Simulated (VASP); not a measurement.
# VSe2 (P-3m1) in VASP: a series of runs, part 2 of 2

VASP 6.6.1.

## (3) Single point, PBEsol+U, collinear spin, antiferromagnetic start

Input file INCAR:

```
ALGO     = Normal         # electronic algorithm
EDIFF    = 1E-7           # SCF threshold, eV
ENCUT    = 520            # plane-wave cutoff, eV
GGA      = PS             # functional
ISIF     = 2              # what is computed and relaxed
ISMEAR   = 0              # smearing method
ISPIN    = 2              # spin polarisation
LASPH    = True           # aspherical terms in the spheres
LCHARG   = False          # write CHGCAR
LDAU     = True           # DFT+U
LDAUJ    = 0 0          
LDAUL    = 2 -1           # shell
LDAUPRINT= 1            
LDAUTYPE = 2            
LDAUU    = 3 0            # U, eV
LMAXMIX  = 4              # l up to which the mixer works
LORBIT   = 11             # projections on sites
LREAL    = False          # projectors in reciprocal space
LWAVE    = False          # write WAVECAR
MAGMOM   = 2 -2 0 0 0 0   # initial moments
NBANDS   = 38             # bands
NELM     = 100            # most SCF steps
PREC     = Accurate       # precision mode
SIGMA    = 0.05           # smearing width, eV
```

Input file KPOINTS:

```
k-points
0
Gamma
  8 8 2
```

Input file POSCAR:

```
VSe2
1.0
    3.3550015500      0.0000000000      0.0000000000
   -1.6775007700      2.9055165700      0.0000000000
    0.0000000000      0.0000000000     12.2679981000
V Se
2 4
Direct
    0.0000000000      0.0000000000      0.0000000000
    0.0000000000      0.0000000000      0.5000000000
    0.3333333333      0.6666666667      0.1250000000
    0.6666666667      0.3333333333      0.3750000000
    0.3333333333      0.6666666667      0.6250000000
    0.6666666667      0.3333333333      0.8750000000
```

Potentials or basis: VASP PAW PBE potentials, release 64 (V_sv, Se).

Started as:

```console
$ cat potpaw_PBE.64/V_sv/POTCAR potpaw_PBE.64/Se/POTCAR > POTCAR
$ mpirun -np 1 vasp_std > vasp.out
```

OUTCAR:

```text
EDIFF = 1E-7
   ENCUT = 520
   GGA = PS
   ISIF = 2
   ISMEAR = 0
   ISPIN = 2
   LASPH = True
   LORBIT = 11
   LREAL = False
   NELM = 100
   PREC = Accurate

 ion  position               nearest neighbor table
   1  0.000  0.000  0.000-   3 2.47   6 2.47   3 2.47   6 2.47   6 2.47   3 2.47
   2  0.000  0.000  0.500-   4 2.47   5 2.47   5 2.47   4 2.47   4 2.47   5 2.47
   3  0.333  0.667  0.125-   1 2.47   1 2.47   1 2.47
   4  0.667  0.333  0.375-   2 2.47   2 2.47   2 2.47
   5  0.333  0.667  0.625-   2 2.47   2 2.47   2 2.47
   6  0.667  0.333  0.875-   1 2.47   1 2.47   1 2.47

  LATTYP: Found a hexagonal cell.
 ALAT       =     3.3550015500
 C/A-ratio  =     3.6566296370

  Lattice vectors:

 A1 = (   3.3550015500,   0.0000000000,   0.0000000000)
 A2 = (  -1.6775007700,   2.9055165700,   0.0000000000)
 A3 = (   0.0000000000,   0.0000000000,  12.2679981000)

Analysis of symmetry for initial positions (statically):
=====================================================================
 Subroutine PRICEL returns following result:

  LATTYP: Found a hexagonal cell.
 ALAT       =     3.3550015500
 C/A-ratio  =     1.8283148185
[... 12 lines left out ...]
 Subroutine GETGRP returns: Found 12 space group operations
 (whereof 12 operations were pure point group operations)
 out of a pool of 24 trial point group operations.

The static configuration has the point symmetry D_3d.

Analysis of symmetry for dynamics (positions and initial velocities):
=====================================================================
 Subroutine PRICEL returns following result:

  LATTYP: Found a hexagonal cell.
 ALAT       =     3.3550015500
 C/A-ratio  =     1.8283148185
[... 12 lines left out ...]
 Subroutine GETGRP returns: Found 12 space group operations
 (whereof 12 operations were pure point group operations)
 out of a pool of 24 trial point group operations.

The dynamic configuration has the point symmetry D_3d.

Analysis of structural, dynamic, and magnetic symmetry:
=====================================================================
 Subroutine PRICEL returns following result:

  LATTYP: Found a hexagonal cell.
 ALAT       =     3.3550015500
 C/A-ratio  =     1.8283148185
[... 12 lines left out ...]
 Subroutine GETGRP returns: Found 12 space group operations
 (whereof 12 operations were pure point group operations)
 out of a pool of 24 trial point group operations.

The overall configuration has the point symmetry D_3d.

 Subroutine INISYM returns: Found 12 space group operations
 (whereof 12 operations are pure point group operations),
 and found     2 'primitive' translations

----------------------------------------------------------------------------------------

                                     Primitive cell
[... 183 lines left out ...]
 -0.0266  0.0000  0.0000  0.4106 -0.0000
  0.0000 -0.0266 -0.0000 -0.0000  0.2911

 occupancies and eigenvectors

  o =  0.0654  v = -0.0000 -0.0000 -1.0000 -0.0000 -0.0000  0.0000  0.0000  0.0000  0.0000  0.0000      0.0000  0.0000  0.0000  0.0000  0.0000  0.0000  0.0000  0.0000  0.0000  0.0000
  o =  0.1032  v = -0.4591  0.4717  0.0000 -0.3173  0.6827  0.0000  0.0000  0.0000  0.0000  0.0000      0.0000  0.0000  0.0000  0.0000  0.0000  0.0000  0.0000  0.0000  0.0000  0.0000
  o =  0.1032  v = -0.6827 -0.3173  0.0000 -0.4717 -0.4591  0.0000  0.0000  0.0000  0.0000  0.0000      0.0000  0.0000  0.0000  0.0000  0.0000  0.0000  0.0000  0.0000  0.0000  0.0000
  o =  0.2854  v =  0.0000  0.0000  0.0000  0.0000  0.0000  0.5459 -0.1723  0.0000  0.1158 -0.8117      0.0000  0.0000  0.0000  0.0000  0.0000  0.0000  0.0000  0.0000  0.0000  0.0000
  o =  0.2854  v =  0.0000  0.0000  0.0000  0.0000  0.0000  0.8117  0.1158  0.0000  0.1723  0.5459      0.0000  0.0000  0.0000  0.0000  0.0000  0.0000  0.0000  0.0000  0.0000  0.0000
  o =  0.2996  v =  0.3173  0.6827 -0.0000 -0.4591 -0.4717  0.0000  0.0000  0.0000  0.0000  0.0000      0.0000  0.0000  0.0000  0.0000  0.0000  0.0000  0.0000  0.0000  0.0000  0.0000
  o =  0.2996  v = -0.4717  0.4591  0.0000  0.6827 -0.3173  0.0000  0.0000  0.0000  0.0000  0.0000      0.0000  0.0000  0.0000  0.0000  0.0000  0.0000  0.0000  0.0000  0.0000  0.0000
  o =  0.4163  v =  0.0000  0.0000  0.0000  0.0000  0.0000  0.1158  0.8117  0.0000 -0.5459 -0.1723      0.0000  0.0000  0.0000  0.0000  0.0000  0.0000  0.0000  0.0000  0.0000  0.0000
  o =  0.4163  v =  0.0000  0.0000  0.0000  0.0000  0.0000 -0.1723  0.5459 -0.0000  0.8117 -0.1158      0.0000  0.0000  0.0000  0.0000  0.0000  0.0000  0.0000  0.0000  0.0000  0.0000
  o =  0.7305  v =  0.0000  0.0000  0.0000  0.0000  0.0000  0.0000 -0.0000 -1.0000 -0.0000  0.0000      0.0000  0.0000  0.0000  0.0000  0.0000  0.0000  0.0000  0.0000  0.0000  0.0000

 number of electron      49.9999998 magnetization      -0.0000000

 Free energy of the ion-electron system (eV)
  ---------------------------------------------------
  ext. energy  EPLUGINS =         0.00000000
  ---------------------------------------------------
  free energy    TOTEN  =       -33.16401421 eV

  energy without entropy =      -33.16193080  energy(sigma->0) =      -33.16297251

 E-fermi :   5.5874     XC(G=0): -10.5284

 val. band max:        5.2926125336   @ k =   0.1250   0.0000   0.0000
 cond. band min:       5.5897309048   @ k =   0.5000   0.0000   0.0000
 fundamental gap:      0.2971183712
 Fermi energy:         5.5873908489

 spin component 1

 k-point     1 :       0.0000    0.0000    0.0000
  band No.  band energies     occupation
      1     -60.0445      1.00000
      2     -58.7881      1.00000
      3     -34.0665      1.00000
      4     -34.0665      1.00000
      5     -33.7786      1.00000
      6     -32.9982      1.00000
[... 789 lines left out ...]
     36      11.5468      0.00000
     37      12.8322      0.00000
 Fermi energy:         5.5873908489

 spin component 2

 k-point     1 :       0.0000    0.0000    0.0000
  band No.  band energies     occupation
      1     -60.0445      1.00000
      2     -58.7881      1.00000
      3     -34.0665      1.00000
      4     -34.0665      1.00000
      5     -33.7786      1.00000
      6     -32.9982      1.00000
[... 789 lines left out ...]
     36      11.5468      0.00000
     37      12.8322      0.00000
 [bands above 37 left out]

------------------------ aborting loop because EDIFF is reached ----------------------------------------

  FORCE on cell =-STRESS in cart. coord.  units (eV):
  Direction    XX          YY          ZZ          XY          YZ          ZX
  --------------------------------------------------------------------------------------
  -------------------------------------------------------------------------------------
  Total        2.8025888      2.8025888      1.9139606      0.0000000      0.0000000      0.0000000
  in kB       37.5474276     37.5474275     25.6421122      0.0000001      0.0000000      0.0000000
  external PRESSURE =      33.5789891 kB  Pullay stress =       0.0000000 kB

 VOLUME and BASIS-vectors are now :
 -----------------------------------------------------------------------------
  energy-cutoff  :      520.00
  volume of cell :      119.59
      direct lattice vectors                 reciprocal lattice vectors
     3.355001550  0.000000000  0.000000000     0.298062455  0.172086438  0.000000000
    -1.677500770  2.905516570  0.000000000     0.000000000  0.344172878  0.000000000
     0.000000000  0.000000000 12.267998100     0.000000000  0.000000000  0.081512892

 POSITION                                       TOTAL-FORCE (eV/Angst)
 -----------------------------------------------------------------------------------
      0.00000      0.00000      0.00000        -0.000000      0.000000     -0.000000
      0.00000      0.00000      6.13400        -0.000000      0.000000     -0.000000
      0.00000      1.93701      1.53350         0.000000     -0.000000      0.298858
      1.67750      0.96851      4.60050         0.000000      0.000000     -0.298858
      0.00000      1.93701      7.66750        -0.000000      0.000000      0.298858
      1.67750      0.96851     10.73450         0.000000     -0.000000     -0.298858
 -----------------------------------------------------------------------------------
    total drift:                               -0.000000     -0.000000      0.000000

  FREE ENERGIE OF THE ION-ELECTRON SYSTEM (eV)
  ---------------------------------------------------
  free  energy   TOTEN  =       -33.1640142092 eV

  energy  without entropy=      -33.1619308030  energy(sigma->0) =      -33.16297251

 total charge

# of ion       s       p       d       tot
------------------------------------------
    1        2.256   6.234   2.977  11.467
    2        2.256   6.234   2.977  11.467
    3        1.480   2.343   0.049   3.871
    4        1.480   2.343   0.049   3.871
    5        1.480   2.343   0.049   3.871
    6        1.480   2.343   0.049   3.871
--------------------------------------------------
tot         10.431  21.841   6.149  38.420

 magnetization (x)

# of ion       s       p       d       tot
------------------------------------------
    1        0.018   0.008   1.258   1.283
    2       -0.018  -0.008  -1.258  -1.283
    3       -0.003  -0.128   0.006  -0.125
    4        0.003   0.128  -0.006   0.125
    5        0.003   0.128  -0.006   0.125
    6       -0.003  -0.128   0.006  -0.125
--------------------------------------------------
tot          0.000   0.000   0.000   0.000
```

It took 11 min on 1 thread of Intel Xeon Platinum 8375C at 2.90GHz (Ice Lake), shared host; peak memory 0.37 GiB.

What came out:

```yaml
Free_energy: -33.1640 eV
Pressure: 3.4 GPa
Largest_force: 0.299 eV/Å
Band_gap_on_the_k_mesh: none (metal or under the smearing width)
Net_moment: 0.00 μB per cell
Site_moments: V +1.28, -1.28; Se -0.12, +0.12 μB
Valence_electrons_inside_the_program's_atomic_spheres: V 11.47; Se 3.87
```

Forces in eV/Å, atoms in the order of the input:
```
V    0.000  0.000  0.000
V    0.000  0.000  0.000
Se   0.000  0.000  0.299
Se   0.000  0.000 -0.299
Se   0.000  0.000  0.299
Se   0.000  0.000 -0.299
```

Stress tensor (GPa, compression positive):
```
3.75 0.00 0.00
0.00 3.75 0.00
0.00 0.00 2.56
```

Eigenvalues of the final occupation matrices:
```csv
site,spin,trace,eigenvalues
site 1 d,1,2.13,0.29 0.29 0.42 0.42 0.73
site 1 d,2,0.87,0.07 0.10 0.10 0.30 0.30
site 2 d,1,0.87,0.07 0.10 0.10 0.30 0.30
site 2 d,2,2.13,0.29 0.29 0.42 0.42 0.73
```

Caveat: the PAW data sets were made with another functional, which shifts forces and pressure a little; this functional lacks dispersion, which binds the layers, so the pressure and a relaxed spacing across them are unreliable. The state reached can hang on the start; a lower one may exist.
